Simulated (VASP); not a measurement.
**SbAs under changes of volume**

One of the cells (27.131 Å³/atom); the others are scaled copies at fixed shape and fractional positions:

```
Sb As
1.0
     2.04618    1.18136    3.74121
    -2.04618    1.18136    3.74121
     0.00000   -2.36272    3.74121
Sb As
1 1
Cartesian
  0.0000 0.0000 8.6523
  0.0000 0.0000 2.5713
```

The cell is a database's computed one.

- Program: VASP 6.6.1
- Functional: PBE
- Potentials or basis: VASP PAW PBE potentials, release 64 (Sb, As)
- Cutoff: 520 eV
- k mesh: 8 × 8 × 8
- Occupations: fermi-dirac, width 0.05 eV
- Spin: no spin polarisation

```csv
volume (Å³/atom),energy over the lowest point (meV/atom),pressure (GPa),largest force (eV/Å)
25.003,?,?,?
25.535,19.68,4.1,0.479
26.067,8.50,2.6,0.337
27.131,0.00,0.0,0.085
27.663,1.78,-1.1,0.028
28.194,7.04,-2.1,0.133
```

Task: What does the run at 25.003 Å³/atom give?

Result: Energy over the lowest point 36.17 meV/atom; pressure 5.8 GPa; largest force 0.633 eV/Å.

Worked out: A Birch-Murnaghan fit of order 3 (a polynomial in V^(-2/3)) to the other rows has its minimum at 27.14 Å³/atom with B0 = V·E''(V) = 59 GPa and B' = 4.3 at fixed shape and positions, which overstates the stiffness. It gives 36.17 meV/atom at 25.003 Å³/atom, against the run's 36.17, and -dE/dV = 5.8 GPa, against 5.8.

Energies are extrapolated to zero smearing.

Timing: 6 timed runs behind this (PBE equation of state; inputs of 2 atoms) needed 25 to 44 s of wall time each (median 36 s), on one MPI rank of Intel Xeon Platinum 8488C (Sapphire Rapids). Launch command: `mpirun -np 1 vasp_std > vasp.out`. The hosts were shared with other jobs, which can slow a run.
